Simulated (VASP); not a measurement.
# GePd (Pnma) in VASP: further runs, part 2 of 2

VASP 6.6.1.

### 4 Single point, r2SCAN

This run uses another cell than the first one, of 16.13 Å³/atom.

The input, POSCAR:

```
GePd
1.0
    5.7977488137      0.0000000000      0.0000000000
    0.0000000000      3.5432362089      0.0000000000
    0.0000000000      0.0000000000      6.2826049246
Ge Pd
4 4
Direct
    0.8144290859      0.7500000000      0.5769595634
    0.1855709141      0.2500000000      0.4230404366
    0.6855709141      0.2500000000      0.0769595634
    0.3144290859      0.7500000000      0.9230404366
    0.9968144707      0.7500000000      0.1910664407
    0.0031855293      0.2500000000      0.8089335593
    0.5031855293      0.2500000000      0.6910664407
    0.4968144707      0.7500000000      0.3089335593
```

The input, INCAR.step1:

```
PREC = Accurate
ENCUT = 520
ISMEAR = 0
SIGMA = 0.1
LREAL = False
LASPH = True
NELM = 100
NBANDS = 58
GGA = PE
ALGO = Normal
EDIFF = 1E-4
LWAVE = True
LCHARG = False
KPAR = 4
```

The input, INCAR.step2:

```
PREC = Accurate
ENCUT = 520
EDIFF = 1E-7
ISMEAR = 0
SIGMA = 0.1
LREAL = False
LASPH = True
NELM = 100
ALGO = Normal
ISIF = 2
LWAVE = False
LCHARG = True
METAGGA = R2SCAN
LMIXTAU = True
LVHAR = True
NBANDS = 58
ISTART = 1
KPAR = 4
```

The input, KPOINTS:

```
Automatic mesh
0
Gamma
  6 10 6
```

Potentials or basis: VASP PAW PBE potentials, release 64 (Ge_d, Pd).

On the command line:

```bash
$ cat potpaw_PBE.64/Ge_d/POTCAR potpaw_PBE.64/Pd/POTCAR > POTCAR
$ cp INCAR.step1 INCAR
$ mpirun -np 4 vasp_std > vasp.out
$ cp INCAR.step2 INCAR
$ mpirun -np 4 vasp_std > vasp.out
```

OUTCAR:

```text
PREC = Accurate
   ENCUT = 520
   EDIFF = 1E-7
   ISMEAR = 0
   LREAL = False
   LASPH = True
   NELM = 100
   ISIF = 2
   METAGGA = R2SCAN
   ISTART = 1

 ion  position               nearest neighbor table
   1  0.814  0.750  0.577-   8 2.50   6 2.54   6 2.54   7 2.63   7 2.63   5 2.64
   2  0.186  0.250  0.423-   7 2.50   5 2.54   5 2.54   8 2.63   8 2.63   6 2.64
   3  0.686  0.250  0.077-   6 2.50   8 2.54   8 2.54   5 2.63   5 2.63   7 2.64
   4  0.314  0.750  0.923-   5 2.50   7 2.54   7 2.54   6 2.63   6 2.63   8 2.64
   5  0.997  0.750  0.191-   4 2.50   2 2.54   2 2.54   3 2.63   3 2.63   1 2.64   6 2.98   6 2.98
                             8 2.99   8 2.99
   6  0.003  0.250  0.809-   3 2.50   1 2.54   1 2.54   4 2.63   4 2.63   2 2.64   5 2.98   5 2.98
                             7 2.99   7 2.99
   7  0.503  0.250  0.691-   2 2.50   4 2.54   4 2.54   1 2.63   1 2.63   3 2.64   8 2.98   8 2.98
                             6 2.99   6 2.99
   8  0.497  0.750  0.309-   1 2.50   3 2.54   3 2.54   2 2.63   2 2.63   4 2.64   7 2.98   7 2.98
                             5 2.99   5 2.99

  LATTYP: Found a simple orthorhombic cell.
 ALAT       =     3.5432362089
 B/A-ratio  =     1.6362862852
 C/A-ratio  =     1.7731261915

  Lattice vectors:

 A1 = (   0.0000000000,  -3.5432362089,   0.0000000000)
 A2 = (   5.7977488137,   0.0000000000,   0.0000000000)
 A3 = (   0.0000000000,   0.0000000000,   6.2826049246)

Analysis of symmetry for initial positions (statically):
=====================================================================
 Subroutine PRICEL returns:
 Original cell was already a primitive cell.

 Routine SETGRP: Setting up the symmetry group for a
 simple orthorhombic supercell.

 Subroutine GETGRP returns: Found  8 space group operations
 (whereof  2 operations were pure point group operations)
 out of a pool of  8 trial point group operations.

The static configuration has the point symmetry S_2 .
 The point group associated with its full space group is D_2h.

Analysis of symmetry for dynamics (positions and initial velocities):
=====================================================================
 Subroutine PRICEL returns:
 Original cell was already a primitive cell.

 Routine SETGRP: Setting up the symmetry group for a
 simple orthorhombic supercell.

 Subroutine GETGRP returns: Found  8 space group operations
 (whereof  2 operations were pure point group operations)
 out of a pool of  8 trial point group operations.

The dynamic configuration has the point symmetry S_2 .
 The point group associated with its full space group is D_2h.

 Subroutine INISYM returns: Found  8 space group operations
 (whereof  2 operations are pure point group operations),
 and found     1 'primitive' translations

----------------------------------------------------------------------------------------

                                     Primitive cell

  volume of cell :     129.0623

  direct lattice vectors                    reciprocal lattice vectors
     5.797748814  0.000000000  0.000000000     0.172480739  0.000000000  0.000000000
     0.000000000  3.543236209  0.000000000     0.000000000  0.282227868  0.000000000
     0.000000000  0.000000000  6.282604925     0.000000000  0.000000000  0.159169646

  length of vectors
[... 73 lines left out ...]
  0.333333  0.500000  0.000000      2.000000
  0.500000  0.500000  0.000000      1.000000
 [... further k-points ...]
   k-points           NKPTS =     96   k-points in BZ     NKDIM =     96   number of bands    NBANDS=     58
   number of dos      NEDOS =    301   number of ions     NIONS =      8
   total plane-waves  NPLWV =  64512
   dimension x,y,z NGX =    48 NGY =   28 NGZ =   48
   dimension x,y,z NGXF=    96 NGYF=   56 NGZF=   96
   ions per type =               4   4
   NGX,Y,Z   is equivalent  to a cutoff of  13.76, 13.14, 12.70 a.u.
   NGXF,Y,Z  is equivalent  to a cutoff of  27.53, 26.27, 25.40 a.u.
 SYSTEM =  unknown system
   PREC   = accura    normal or accurate (medium, high low for compatibility)
   ISTART =      1    job   : 0-new  1-cont  2-samecut
   ICHARG =      0    charge: 1-file 2-atom 10-const
   ISPIN  =      1    spin polarized calculation?
   LNONCOLLINEAR =      F non collinear calculations
   LSORBIT =      F    spin-orbit coupling
   LASPH  =      T    aspherical Exc in radial PAW
   ENCUT  =  520.0 eV  38.22 Ry    6.18 a.u.  10.78  6.59 11.68*2*pi/ulx,y,z
   NELM   =    100;   NELMIN=  2; NELMDL=  0     # of ELM steps
   EDIFF  = 0.1E-06   stopping-criterion for ELM
   LREAL  =      F    real-space projection
   EDIFFG = 0.1E-05   stopping-criterion for IOM
   NSW    =      0    number of steps for IOM
   IBRION =     -1    ionic relax: 0-MD 1-quasi-New 2-CG
   NFREE  =      0    steps in history (QN), initial steepest desc. (CG)
   ISIF   =      2    stress and relaxation
   ISYM   =      2    0-nonsym 1-usesym 2-fastsym
   POTIM  = 0.5000    time-step for ionic-motion
   TEBEG  =    0.0;   TEEND  =   0.0 temperature during run
   PSTRESS=    0.0 pullay stress
   NELECT =      96.0000    total number of electrons
   NUPDOWN=      -1.0000    fix difference up-down
   EMIN   =  10.00;   EMAX   =-10.00  energy-range for DOS
   EFERMI =   0.00;   METHOD = LEGACY
   ISMEAR =     0;   SIGMA  =   0.10  broadening in eV -4-tet -1-fermi 0-gaus
   EFERMI_NEDOS =   21; number of points for ismear=-14 and -15
   IALGO  =     38    algorithm
   IMIX   =      4    mixing-type and parameters
     AMIX     =   0.40;   BMIX     =  1.00
     AMIX_MAG =   1.60;   BMIX_MAG =  1.00
  volume/ion in A,a.u.               =      16.13       108.87
  Fermi-wavevector in a.u.,A,eV,Ry     =   1.483311  2.803051 29.935687  2.200211
  Thomas-Fermi vector in A             =   2.596988
   LORBIT       =      0    0 simple, 1 ext, 2 COOP (PROOUT), +10 PAW based schemes
   METAGGA = R2SCAN    functional components
   LHFCALC =     F    Hartree Fock is set to
   AEXX    =    0.0000 exact exchange contribution
   IVDW    =     0    specifies the selected vdW correction
   LEPSILON=     F    determine dielectric tensor
   LRPA    =     F    only Hartree local field effects (RPA)
 non-spin polarized calculation
 Gauss-broadening in eV      SIGMA  =   0.10
  energy-cutoff  :      520.00
  volume of cell :      129.06
 maximum number of plane-waves:      3510
 NGX is ok and might be reduce to    48
   NGX = 21   NGY = 13   NGZ = 23

 number of electron      95.9999955 magnetization

 Free energy of the ion-electron system (eV)
  ---------------------------------------------------
  ext. energy  EPLUGINS =         0.00000000
  ---------------------------------------------------
  free energy    TOTEN  =      -150.72731581 eV

  energy without entropy =     -150.71842208  energy(sigma->0) =     -150.72286895

 E-fermi :   8.9197     XC(G=0): -13.3744

 val. band max:        8.9153775697   @ k =   0.3333   0.3000   0.0000
 cond. band min:       8.9249090865   @ k =   0.1667   0.0000   0.0000
 fundamental gap:      0.0095315168
 Fermi energy:         8.9196570552

 k-point     1 :       0.0000    0.0000    0.0000
  band No.  band energies     occupation
      1     -16.7891      2.00000
      2     -16.7851      2.00000
      3     -16.7735      2.00000
      4     -16.7701      2.00000
      5     -16.7455      2.00000
      6     -16.7391      2.00000
[... 1453 lines left out ...]
     57      15.9866      0.00000
     58      15.9866      0.00000

 [... further k-points ...]

------------------------ aborting loop because EDIFF is reached ----------------------------------------

  FORCE on cell =-STRESS in cart. coord.  units (eV):
  Direction    XX          YY          ZZ          XY          YZ          ZX
  --------------------------------------------------------------------------------------
  -------------------------------------------------------------------------------------
  Total        0.1078807      0.1335465      0.0929101      0.0000000      0.0000000      0.0000000
  in kB        1.3392293      1.6578446      1.1533852      0.0000000      0.0000000      0.0000000
  external PRESSURE =       1.3834864 kB  Pullay stress =       0.0000000 kB

 VOLUME and BASIS-vectors are now :
 -----------------------------------------------------------------------------
  energy-cutoff  :      520.00
  volume of cell :      129.06
      direct lattice vectors                 reciprocal lattice vectors
     5.797748814  0.000000000  0.000000000     0.172480739  0.000000000  0.000000000
     0.000000000  3.543236209  0.000000000     0.000000000  0.282227868  0.000000000
     0.000000000  0.000000000  6.282604925     0.000000000  0.000000000  0.159169646

 POSITION                                       TOTAL-FORCE (eV/Angst)
 -----------------------------------------------------------------------------------
      4.72186      2.65743      3.62481         0.017669     -0.000000      0.003815
      1.07589      0.88581      2.65780        -0.017669     -0.000000     -0.003815
      3.97477      0.88581      0.48351        -0.017669     -0.000000      0.003815
      1.82298      2.65743      5.79910         0.017669     -0.000000     -0.003815
      5.77928      2.65743      1.20039         0.004259      0.000000      0.006193
      0.01847      0.88581      5.08221        -0.004259     -0.000000     -0.006193
      2.91734      0.88581      4.34170        -0.004259      0.000000      0.006193
      2.88041      2.65743      1.94091         0.004259     -0.000000     -0.006193
 -----------------------------------------------------------------------------------
    total drift:                                0.000000      0.000000     -0.000000

  FREE ENERGIE OF THE ION-ELECTRON SYSTEM (eV)
  ---------------------------------------------------
  free  energy   TOTEN  =      -150.7273158127 eV

  energy  without entropy=     -150.7184220812  energy(sigma->0) =     -150.72286895
```

It took 20 min on 4 MPI ranks of Oxide Virtual Turin-like, shared host; peak memory 0.62 GiB.

What came out:

| Quantity | Value |
| --- | --- |
| Free energy | -150.7273 eV |
| Pressure | 0.1 GPa |
| Largest force | 0.018 eV/Å |
| Band gap on the k mesh | zero (bands 48 and 49 overlap by 1.88 eV) |

Forces on the atoms (eV/Å):
```
Ge   0.018  0.000  0.004
Ge  -0.018  0.000 -0.004
Ge  -0.018  0.000  0.004
Ge   0.018  0.000 -0.004
Pd   0.004  0.000  0.006
Pd  -0.004  0.000 -0.006
Pd  -0.004  0.000  0.006
Pd   0.004  0.000 -0.006
```

Caveat: the PAW data sets were made with another functional, which shifts forces and pressure a little.

### 5 Summary

| cell | gap on the mesh (eV) | pressure (GPa) | largest force (eV/Å) |
| --- | --- | --- | --- |
| a = 5.851, b = 3.583, c = 6.341 Å, 8 atoms, atomic positions A | none | -3.7 | 0.02 |
| a = 5.782, b = 3.481, c = 6.259 Å, 8 atoms, atomic positions B | none | 6.9 | 2.41 |
| a = 5.798, b = 3.543, c = 6.283 Å, 8 atoms, atomic positions C | none | 0.1 | 0.02 |

Alike in all rows: task single point; level r2SCAN; potentials or basis VASP PAW PBE potentials, release 64 (Ge_d, Pd); no spin polarisation; k mesh 6 × 10 × 6; cutoff (eV) 520; smearing gaussian 0.1 eV.

Caveats: the PAW data sets were made with another functional, which shifts forces and pressure a little; the cell stands under tension (at least some runs); the cell stands under pressure (at least some runs).

Absolute energies hang on the potentials; compare differences alone.

The gap in the log of VASP goes by the Fermi energy; the results here count the filled bands.